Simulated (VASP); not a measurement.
Set up this calculation in VASP 6.6.1, as the native input.

| Quantity | Value |
| --- | --- |
| Task | single point |
| Functional | PBEsol |
| Potentials or basis | VASP PAW PBE potentials, release 64 (Zr_sv, Ru_pv, C) |
| Cutoff | 520 eV |
| k mesh | 15 × 15 × 15 |
| Occupations | gaussian, width 0.1 eV |
| Spin | no spin polarisation |
| Dipole correction | no |
| Further INCAR settings | ALGO = Fast; EDIFF = 1e-07; NBANDS = 25 |

The structure of ZrRuC2 lies in POSCAR:

```
ZrRuC2
1.0
    1.5587414157      0.8999397759      5.0366077949
   -1.5587414157      0.8999397759      5.0366077949
    0.0000000000     -1.7998795519      5.0366077949
Zr Ru C
1 1 2
Direct
    0.5000000000      0.5000000000      0.5000000000
    0.0000000000      0.0000000000      0.0000000000
    0.2610260676      0.2610260676      0.2610260676
    0.7389739324      0.7389739324      0.7389739324
```

The cell comes from a database or a generator and needn't be the stable form of this composition.

The cell isn't the ideal one: Mo replaced by Ru, lengths x 0.990, strained and moved within the space group.

These files were run (other wordings do the same):

INCAR

```
SYSTEM = ZrRuC2
  PREC = Accurate
  ENCUT = 520
  EDIFF = 1E-7
  ISMEAR = 0
  SIGMA = 0.1
  LREAL = .False.
  LASPH = .True.
  NELM = 100
  ALGO = Fast
  ISIF = 2
  LWAVE = .False.
  LCHARG = .True.
  GGA = PS
  LELF = .True.
  LVHAR = .True.
  NBANDS = 25
```

KPOINTS

```
regular mesh
0
Gamma
  15 15 15
  0 0 0
```

Potentials or basis: VASP PAW PBE potentials, release 64 (Zr_sv, Ru_pv, C).

Run with:

```sh
$ cat potpaw_PBE.64/Zr_sv/POTCAR potpaw_PBE.64/Ru_pv/POTCAR potpaw_PBE.64/C/POTCAR > POTCAR
$ mpirun -np 1 vasp_std > vasp.out
```

Results of the run:

```yaml
Pressure: 12.2 GPa
Largest_force: 0.723 eV/Å
Band_gap_on_the_k_mesh: none (metal or under the smearing width)
```

Caveat: the PAW data sets were made with another functional, which shifts forces and pressure a little.

Wall time 13 min on 1 thread of Intel(R) Xeon(R) 6975P-C (Granite Rapids) (shared host), peak memory 0.54 GiB.
